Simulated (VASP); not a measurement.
# CaC2 (I4/mmm) in VASP: notebook

CaC2 is run at these levels: PBEsol; tasks: single point.

Everything below comes from runs of VASP 6.6.1. Logs are shortened: lines on timing, memory, paths and dates and some standing lists are left out, and cuts for length are marked.

### 1 The cell of the first run

The structure is tetragonal, space group I4/mmm (No. 139). Conventional cell: a = 3.965 Å, b = 3.965 Å, c = 6.724 Å, α = 90.00°, β = 90.00°, γ = 90.00°. Ca (site symmetry 4/mmm) has 10 C at 2.70 to 2.88 Å within 3.6 Å. Within 1.8 Å of C (site symmetry 4mm) lie 1 C at 1.32 Å.

### 2 Single point, PBEsol (strain +0.025 along x and y, +0.050 along z)

The input, INCAR:

```
ALGO = Normal
EDIFF = 1E-6
ENCUT = 520
GGA = PS
ISIF = 2
ISMEAR = 0
LASPH = True
LCHARG = False
LREAL = False
LWAVE = False
NBANDS = 16
NELM = 80
PREC = Accurate
SIGMA = 0.05
```

The input, KPOINTS:

```
k-points
0
Gamma
  10 10 10
```

The input, POSCAR:

```
CaC2
1.0
   -1.9826560644      1.9826560644      3.3622168046
    1.9826560644     -1.9826560644      3.3622168046
    1.9826560644      1.9826560644     -3.3622168046
Ca C
1 2
Direct
    0.0000000000      0.0000000000      0.0000000000
    0.5978927200      0.5978927200      0.0000000000
    0.4021072800      0.4021072800      0.0000000000
```

Potentials or basis: VASP PAW PBE potentials, release 64 (Ca_sv, C).

On the command line:

```console
$ cat potpaw_PBE.64/Ca_sv/POTCAR potpaw_PBE.64/C/POTCAR > POTCAR
$ mpirun -np 1 vasp_std > vasp.out
```

OUTCAR:

```text
EDIFF = 1E-6
   ENCUT = 520
   GGA = PS
   ISIF = 2
   ISMEAR = 0
   LASPH = True
   LREAL = False
   NELM = 80
   PREC = Accurate

 ion  position               nearest neighbor table
   1  0.000  0.000  0.000-
   2  0.598  0.598  0.000-   3 1.32
   3  0.402  0.402  0.000-   2 1.32

  LATTYP: Found a body centered tetragonal cell.
 ALAT       =     3.9653121288
 C/A-ratio  =     1.6958144506

  Lattice vectors:

 A1 = (  -1.9826560644,   1.9826560644,   3.3622168046)
 A2 = (   1.9826560644,  -1.9826560644,   3.3622168046)
 A3 = (   1.9826560644,   1.9826560644,  -3.3622168046)

Analysis of symmetry for initial positions (statically):
=====================================================================
 Subroutine PRICEL returns:
 Original cell was already a primitive cell.

 Routine SETGRP: Setting up the symmetry group for a
 body centered tetragonal supercell.

 Subroutine GETGRP returns: Found 16 space group operations
 (whereof 16 operations were pure point group operations)
 out of a pool of 16 trial point group operations.

The static configuration has the point symmetry D_4h.

Analysis of symmetry for dynamics (positions and initial velocities):
=====================================================================
 Subroutine PRICEL returns:
 Original cell was already a primitive cell.

 Routine SETGRP: Setting up the symmetry group for a
 body centered tetragonal supercell.

 Subroutine GETGRP returns: Found 16 space group operations
 (whereof 16 operations were pure point group operations)
 out of a pool of 16 trial point group operations.

The dynamic configuration has the point symmetry D_4h.

 Subroutine INISYM returns: Found 16 space group operations
 (whereof 16 operations are pure point group operations),
 and found     1 'primitive' translations

----------------------------------------------------------------------------------------

                                     Primitive cell

  volume of cell :      52.8665

  direct lattice vectors                    reciprocal lattice vectors
    -1.982656064  1.982656064  3.362216805     0.000000000  0.252186957  0.148711409
     1.982656064 -1.982656064  3.362216805     0.252186957  0.000000000  0.148711409
     1.982656064  1.982656064 -3.362216805     0.252186957  0.252186957  0.000000000

  length of vectors
     4.377939239  4.377939239  4.377939239     0.292768415  0.292768415  0.356646215

  position of ions in fractional coordinates (direct lattice)
     0.000000000  0.000000000  0.000000000
     0.597892720  0.597892720  0.000000000
     0.402107280  0.402107280  0.000000000

  ion indices of the primitive-cell ions
   primitive index   ion index
                 1           1
                 2           2
                 3           3

----------------------------------------------------------------------------------------

 KPOINTS: k-points

Automatic generation of k-mesh.
 Grid dimensions read from file:
 generate k-points for:   10   10   10

 Generating k-lattice:

  Cartesian coordinates                     Fractional coordinates (reciprocal lattice)
     0.000000000  0.025218696  0.014871141     0.100000000 -0.000000000  0.000000000
     0.025218696  0.000000000  0.014871141    -0.000000000  0.100000000  0.000000000
     0.025218696  0.025218696  0.000000000     0.000000000  0.000000000  0.100000000

  Length of vectors
     0.029276841  0.029276841  0.035664622

  Shift w.r.t. Gamma in fractional coordinates (k-lattice)
     0.000000000  0.000000000  0.000000000

 Subroutine IBZKPT returns following result:
 ===========================================

 Found    102 irreducible k-points:

 Following reciprocal coordinates:
            Coordinates               Weight
  0.000000  0.000000  0.000000      1.000000
  0.100000  0.000000 -0.000000      8.000000
  0.200000  0.000000 -0.000000      8.000000
  0.300000  0.000000  0.000000      8.000000
  0.400000 -0.000000  0.000000      8.000000
  0.500000  0.000000  0.000000      4.000000
[... 16 lines left out ...]
  0.300000  0.300000  0.000000      8.000000
  0.400000  0.300000 -0.000000     16.000000
 [... further k-points ...]
   k-points           NKPTS =    102   k-points in BZ     NKDIM =    102   number of bands    NBANDS=     16
   number of dos      NEDOS =    301   number of ions     NIONS =      3
   total plane-waves  NPLWV =  46656
   dimension x,y,z NGX =    36 NGY =   36 NGZ =   36
   dimension x,y,z NGXF=    72 NGYF=   72 NGZF=   72
   ions per type =               1   2
   NGX,Y,Z   is equivalent  to a cutoff of  13.67, 13.67, 13.67 a.u.
   NGXF,Y,Z  is equivalent  to a cutoff of  27.34, 27.34, 27.34 a.u.
 SYSTEM =  unknown system
   PREC   = accura    normal or accurate (medium, high low for compatibility)
   ISTART =      0    job   : 0-new  1-cont  2-samecut
   ICHARG =      2    charge: 1-file 2-atom 10-const
   ISPIN  =      1    spin polarized calculation?
   LNONCOLLINEAR =      F non collinear calculations
   LSORBIT =      F    spin-orbit coupling
   LASPH  =      T    aspherical Exc in radial PAW
   ENCUT  =  520.0 eV  38.22 Ry    6.18 a.u.   8.14  8.14  8.14*2*pi/ulx,y,z
   NELM   =     80;   NELMIN=  2; NELMDL= -5     # of ELM steps
   EDIFF  = 0.1E-05   stopping-criterion for ELM
   LREAL  =      F    real-space projection
   EDIFFG = 0.1E-04   stopping-criterion for IOM
   NSW    =      0    number of steps for IOM
   IBRION =     -1    ionic relax: 0-MD 1-quasi-New 2-CG
   NFREE  =      0    steps in history (QN), initial steepest desc. (CG)
   ISIF   =      2    stress and relaxation
   ISYM   =      2    0-nonsym 1-usesym 2-fastsym
   POTIM  = 0.5000    time-step for ionic-motion
   TEBEG  =    0.0;   TEEND  =   0.0 temperature during run
   PSTRESS=    0.0 pullay stress
   NELECT =      18.0000    total number of electrons
   NUPDOWN=      -1.0000    fix difference up-down
   EMIN   =  10.00;   EMAX   =-10.00  energy-range for DOS
   EFERMI =   0.00;   METHOD = LEGACY
   ISMEAR =     0;   SIGMA  =   0.05  broadening in eV -4-tet -1-fermi 0-gaus
   EFERMI_NEDOS =   21; number of points for ismear=-14 and -15
   IALGO  =     38    algorithm
   IMIX   =      4    mixing-type and parameters
     AMIX     =   0.40;   BMIX     =  1.00
     AMIX_MAG =   1.60;   BMIX_MAG =  1.00
[... 42 lines left out ...]
      6      -1.6447      2.00000
[... 8 lines left out ...]
     15       9.3506      0.00000
     16       9.3506      0.00000

 k-point     2 :       0.1000    0.0000   -0.0000
  band No.  band energies     occupation
      1     -38.2995      2.00000
      2     -19.3796      2.00000
      3     -19.3693      2.00000
      4     -19.2756      2.00000
      5     -11.4628      2.00000
      6      -2.0678      2.00000
[... 8 lines left out ...]
     15       9.1021      0.00000
     16       9.2347      0.00000

 k-point     3 :       0.2000    0.0000   -0.0000
  band No.  band energies     occupation
      1     -38.2978      2.00000
      2     -19.4062      2.00000
      3     -19.3684      2.00000
      4     -19.2815      2.00000
      5     -11.3699      2.00000
      6      -2.5169      2.00000
[... 8 lines left out ...]
     15       8.5185      0.00000
     16       8.8812      0.00000

 k-point     4 :       0.3000    0.0000    0.0000
  band No.  band energies     occupation
      1     -38.2958      2.00000
      2     -19.4392      2.00000
      3     -19.3672      2.00000
      4     -19.2881      2.00000
      5     -11.2525      2.00000
      6      -2.8993      2.00000
[... 8 lines left out ...]
     15       7.8862      0.00000
     16       8.2993      0.00000

 k-point     5 :       0.4000   -0.0000    0.0000
  band No.  band energies     occupation
      1     -38.2941      2.00000
      2     -19.4658      2.00000
      3     -19.3663      2.00000
      4     -19.2930      2.00000
      5     -11.1552      2.00000
      6      -3.1608      2.00000
[... 8 lines left out ...]
     15       7.7652      0.00000
     16       8.1836      0.00000

 k-point     6 :       0.5000    0.0000    0.0000
  band No.  band energies     occupation
      1     -38.2935      2.00000
      2     -19.4760      2.00000
      3     -19.3660      2.00000
      4     -19.2949      2.00000
      5     -11.1174      2.00000
      6      -3.2545      2.00000
[... 8 lines left out ...]
     15       7.7924      0.00000
     16       8.3852      0.00000

 k-point     7 :       0.1000    0.1000   -0.0000
  band No.  band energies     occupation
      1     -38.2987      2.00000
      2     -19.3828      2.00000
      3     -19.3769      2.00000
      4     -19.2805      2.00000
      5     -11.4189      2.00000
      6      -2.4664      2.00000
[... 8 lines left out ...]
     15       8.6376      0.00000
     16       9.1896      0.00000

 k-point     8 :       0.2000    0.1000    0.0000
  band No.  band energies     occupation
      1     -38.2969      2.00000
      2     -19.4074      2.00000
      3     -19.3780      2.00000
      4     -19.2869      2.00000
      5     -11.3279      2.00000
      6      -2.8170      2.00000
[... 8 lines left out ...]
     15       7.9478      0.00000
     16       8.8385      0.00000

 k-point     9 :       0.3000    0.1000    0.0000
  band No.  band energies     occupation
      1     -38.2950      2.00000
      2     -19.4391      2.00000
      3     -19.3764      2.00000
      4     -19.2924      2.00000
      5     -11.2231      2.00000
      6      -3.0761      2.00000
[... 8 lines left out ...]
     15       7.8922      0.00000
     16       8.4340      0.00000
[... 172 lines left out ...]
 k-point    19 :       0.5000    0.2000   -0.0000
  band No.  band energies     occupation
      1     -38.2920      2.00000
      2     -19.4637      2.00000
      3     -19.3922      2.00000
      4     -19.2946      2.00000
      5     -11.1436      2.00000
      6      -2.9465      2.00000
[... 8 lines left out ...]
     15       7.9905      0.00000
     16       8.4803      0.00000

 k-point    20 :      -0.4000    0.2000   -0.0000
  band No.  band energies     occupation
      1     -38.2929      2.00000
      2     -19.4539      2.00000
      3     -19.3915      2.00000
      4     -19.2894      2.00000
      5     -11.1862      2.00000
      6      -2.6734      2.00000
[... 8 lines left out ...]
     15       8.3242      0.00000
     16       8.9927      0.00000

 k-point    21 :      -0.3000    0.2000   -0.0000
  band No.  band energies     occupation
      1     -38.2945      2.00000
      2     -19.4312      2.00000
      3     -19.3924      2.00000
      4     -19.2835      2.00000
      5     -11.2556      2.00000
      6      -2.3115      2.00000
[... 8 lines left out ...]
     15       8.3098      0.00000
     16       9.3419      0.00000

 k-point    22 :      -0.2000    0.2000    0.0000
  band No.  band energies     occupation
      1     -38.2963      2.00000
      2     -19.4081      2.00000
      3     -19.3904      2.00000
      4     -19.2794      2.00000
      5     -11.3252      2.00000
      6      -1.9628      2.00000
[... 8 lines left out ...]
     15       7.8968      0.00000
     16       9.4435      0.00000

 k-point    23 :       0.3000    0.3000    0.0000
  band No.  band energies     occupation
      1     -38.2920      2.00000
      2     -19.4293      2.00000
      3     -19.4229      2.00000
      4     -19.2983      2.00000
      5     -11.1622      2.00000
      6      -3.0616      2.00000
[... 8 lines left out ...]
     15       7.9769      0.00000
     16       8.6486      0.00000

 k-point    24 :       0.4000    0.3000   -0.0000
  band No.  band energies     occupation
      1     -38.2909      2.00000
      2     -19.4465      2.00000
      3     -19.4190      2.00000
      4     -19.2974      2.00000
      5     -11.1542      2.00000
      6      -2.8937      2.00000
[... 8 lines left out ...]
     15       8.3718      0.00000
     16       8.5789      0.00000

 [... further k-points ...]

------------------------ aborting loop because EDIFF is reached ----------------------------------------

  FORCE on cell =-STRESS in cart. coord.  units (eV):
  Direction    XX          YY          ZZ          XY          YZ          ZX
  --------------------------------------------------------------------------------------
  -------------------------------------------------------------------------------------
  Total       -1.4979990     -1.4979990     -7.1575422      0.0000000      0.0000000      0.0000000
  in kB      -45.3985129    -45.3985129   -216.9172200      0.0000000      0.0000000      0.0000000
  external PRESSURE =    -102.5714153 kB  Pullay stress =       0.0000000 kB

 VOLUME and BASIS-vectors are now :
 -----------------------------------------------------------------------------
  energy-cutoff  :      520.00
  volume of cell :       52.87
      direct lattice vectors                 reciprocal lattice vectors
    -1.982656064  1.982656064  3.362216805     0.000000000  0.252186957  0.148711409
     1.982656064 -1.982656064  3.362216805     0.252186957  0.000000000  0.148711409
     1.982656064  1.982656064 -3.362216805     0.252186957  0.252186957  0.000000000

 POSITION                                       TOTAL-FORCE (eV/Angst)
 -----------------------------------------------------------------------------------
      0.00000      0.00000      0.00000        -0.000000     -0.000000      0.000000
      0.00000      0.00000      4.02049        -0.000000     -0.000000     -3.025550
      0.00000      0.00000      2.70394         0.000000      0.000000      3.025550
 -----------------------------------------------------------------------------------
    total drift:                                0.000000      0.000000      0.000000

  FREE ENERGIE OF THE ION-ELECTRON SYSTEM (eV)
  ---------------------------------------------------
  free  energy   TOTEN  =       -20.9431466996 eV

  energy  without entropy=      -20.9431466996  energy(sigma->0) =      -20.94314670
```

It took 50 s on 1 thread of AMD EPYC 9R45 (Zen 5), shared host; peak memory 0.23 GiB.

What came out:

```yaml
Free_energy: -20.9431 eV
Pressure: -10.3 GPa
Largest_force: 3.026 eV/Å
Band_gap_on_the_k_mesh: 1.24 eV (least direct gap 2.22 eV)
```

Forces in eV/Å, atoms in the order of the input:
```
Ca   0.000  0.000  0.000
C    0.000  0.000 -3.026
C    0.000  0.000  3.026
```

Caveat: the cell differs from its parent crystal (strain +0.025 along x and y, +0.050 along z); the stress differs along the axes, from -22 to -5 GPa; the PAW data sets were made with another functional, which shifts forces and pressure a little. A k mesh can miss the band edges.

### 3 Single point, PBEsol (strain +0.050 along x and y, +0.025 along z)

The input, INCAR:

```
PREC = Accurate
ENCUT = 520
EDIFF = 1E-6
ISMEAR = 0
SIGMA = 0.05
LREAL = False
LASPH = True
NELM = 100
ALGO = Normal
ISIF = 2
LWAVE = False
LCHARG = True
GGA = PS
LELF = True
LVHAR = True
NBANDS = 16
```

The input, KPOINTS:

```
regular mesh
0
Gamma
  10 10 10
```

The input, POSCAR:

```
CaC2
1.0
   -2.0310135294      2.0310135294      3.2821640236
    2.0310135294     -2.0310135294      3.2821640236
    2.0310135294      2.0310135294     -3.2821640236
Ca C
1 2
Direct
    0.0000000000      0.0000000000      0.0000000000
    0.5978927200      0.5978927200      0.0000000000
    0.4021072800      0.4021072800      0.0000000000
```

Potentials or basis: VASP PAW PBE potentials, release 64 (Ca_sv, C).

On the command line:

```console
$ cat potpaw_PBE.64/Ca_sv/POTCAR potpaw_PBE.64/C/POTCAR > POTCAR
$ mpirun -np 1 vasp_std > vasp.out
```

Wall time 34 s (1 thread of AMD EPYC 9R45 (Zen 5), shared host); peak memory 0.2 GiB.

The run converged. Its results:

```yaml
Free_energy: -20.9948 eV
Pressure: -8.1 GPa
Largest_force: 1.217 eV/Å
Band_gap_on_the_k_mesh: 1.57 eV (least direct gap 2.48 eV)
```

Forces on the atoms (eV/Å):
```
Ca   0.000  0.000  0.000
C    0.000  0.000 -1.217
C    0.000  0.000  1.217
```

Stress tensor (GPa, compression positive):
```
 -6.05   0.00   0.00
  0.00  -6.05   0.00
  0.00   0.00 -12.30
```

Levels at points of the mesh, in eV from the valence-band top:
```
           k point  band 6  band 7  band 8  band 9  band 10  band 11  band 12  band 13
(0.00, 0.00, 0.00)   -2.36   -2.32   -0.77   -0.77     3.25     3.25     4.36     4.70
(0.50, 0.00, 0.00)   -3.97   -2.04   -1.46   -0.68     4.72     5.73     5.75     5.92
(0.50, 0.50, 0.00)   -3.02   -2.38   -1.31   -0.92     1.57     5.78     6.01     6.71
(0.50, 0.50, 0.50)   -4.26   -1.37   -1.37    0.00     3.31     5.19     5.97     6.45
```

Caveat: the cell differs from its parent crystal (strain +0.050 along x and y, +0.025 along z); the stress differs along the axes, from -12 to -6 GPa; the PAW data sets were made with another functional, which shifts forces and pressure a little. A k mesh can miss the band edges.

### 4 Single point, PBEsol (strain +0.050 along x and y, +0.050 along z)

The input, INCAR:

```
  ALGO = Normal
  EDIFF = 1E-6
  ENCUT = 520
  GGA = PS
  ISIF = 2
  ISMEAR = 0
  LASPH = T
  LCHARG = F
  LREAL = F
  LWAVE = F
  NBANDS = 16
  NELM = 80
  PREC = Accurate
  SIGMA = 0.05
```

The input, KPOINTS:

```
k-points
0
Gamma
  10 10 10
```

The input, POSCAR:

```
CaC2
1.0
   -2.0310135294      2.0310135294      3.3622168046
    2.0310135294     -2.0310135294      3.3622168046
    2.0310135294      2.0310135294     -3.3622168046
Ca C
1 2
Direct
    0.0000000000      0.0000000000      0.0000000000
    0.5978927200      0.5978927200      0.0000000000
    0.4021072800      0.4021072800      0.0000000000
```

On the command line:

```console
$ cat potpaw_PBE.64/Ca_sv/POTCAR potpaw_PBE.64/C/POTCAR > POTCAR
$ mpirun -np 1 vasp_std > vasp.out
```

It took 51 s on 1 thread of AMD EPYC 9R45 (Zen 5), shared host; peak memory 0.23 GiB.

The run converged. Its results:

```yaml
Free_energy: -20.8553 eV
Pressure: -11.3 GPa
Largest_force: 2.956 eV/Å
Band_gap_on_the_k_mesh: 1.46 eV (least direct gap 2.37 eV)
```

Forces in eV/Å, atoms in the order of the input:
```
Ca   0.000  0.000  0.000
C    0.000  0.000 -2.956
C    0.000  0.000  2.956
```

Stress tensor (GPa, compression positive):
```
 -6.23   0.00   0.00
  0.00  -6.23   0.00
  0.00   0.00 -21.31
```

Levels at points of the mesh, in eV from the valence-band top:
| k point | band 6 | band 7 | band 8 | band 9 | band 10 | band 11 | band 12 | band 13 |
| --- | --- | --- | --- | --- | --- | --- | --- | --- |
| (0.00, 0.00, 0.00) | -2.56 | -2.36 | -0.76 | -0.76 | 3.13 | 3.13 | 4.16 | 4.61 |
| (0.50, 0.00, 0.00) | -4.06 | -2.09 | -1.45 | -0.76 | 4.48 | 5.46 | 5.58 | 5.76 |
| (0.50, 0.50, 0.00) | -3.22 | -2.36 | -1.34 | -0.92 | 1.46 | 5.35 | 5.86 | 6.53 |
| (0.50, 0.50, 0.50) | -4.44 | -1.33 | -1.33 | 0.00 | 3.22 | 4.98 | 5.78 | 6.09 |

Caveat: the cell differs from its parent crystal (strain +0.050 along x and y, +0.050 along z); the stress differs along the axes, from -21 to -6 GPa; the PAW data sets were made with another functional, which shifts forces and pressure a little.

### 5 Overview

```csv
cell,gap on the mesh (eV),pressure (GPa),largest force (eV/Å)
"a = 4.378 Å, angles 126.1, 126.1, 79.7°, 3 atoms",1.24,-10.3,3.03
"a = 4.361 Å, angles 124.5, 124.5, 82.4°, 3 atoms",1.57,-8.1,1.22
"a = 4.422 Å, angles 125.3, 125.3, 81.0°, 3 atoms",1.46,-11.3,2.96
```

Alike in all rows: task single point; level PBEsol; potentials or basis VASP PAW PBE potentials, release 64 (Ca_sv, C); no spin polarisation; k mesh 10 × 10 × 10; cutoff (eV) 520; smearing gaussian 0.05 eV.

Caveats: the PAW data sets were made with another functional, which shifts forces and pressure a little; the stress differs along the axes, from -22 to -5 GPa (at least some runs); the stress differs along the axes, from -12 to -6 GPa (at least some runs); the stress differs along the axes, from -21 to -6 GPa (at least some runs).

Total energies depend on the potentials used, so only differences within one code and one set of settings carry meaning.
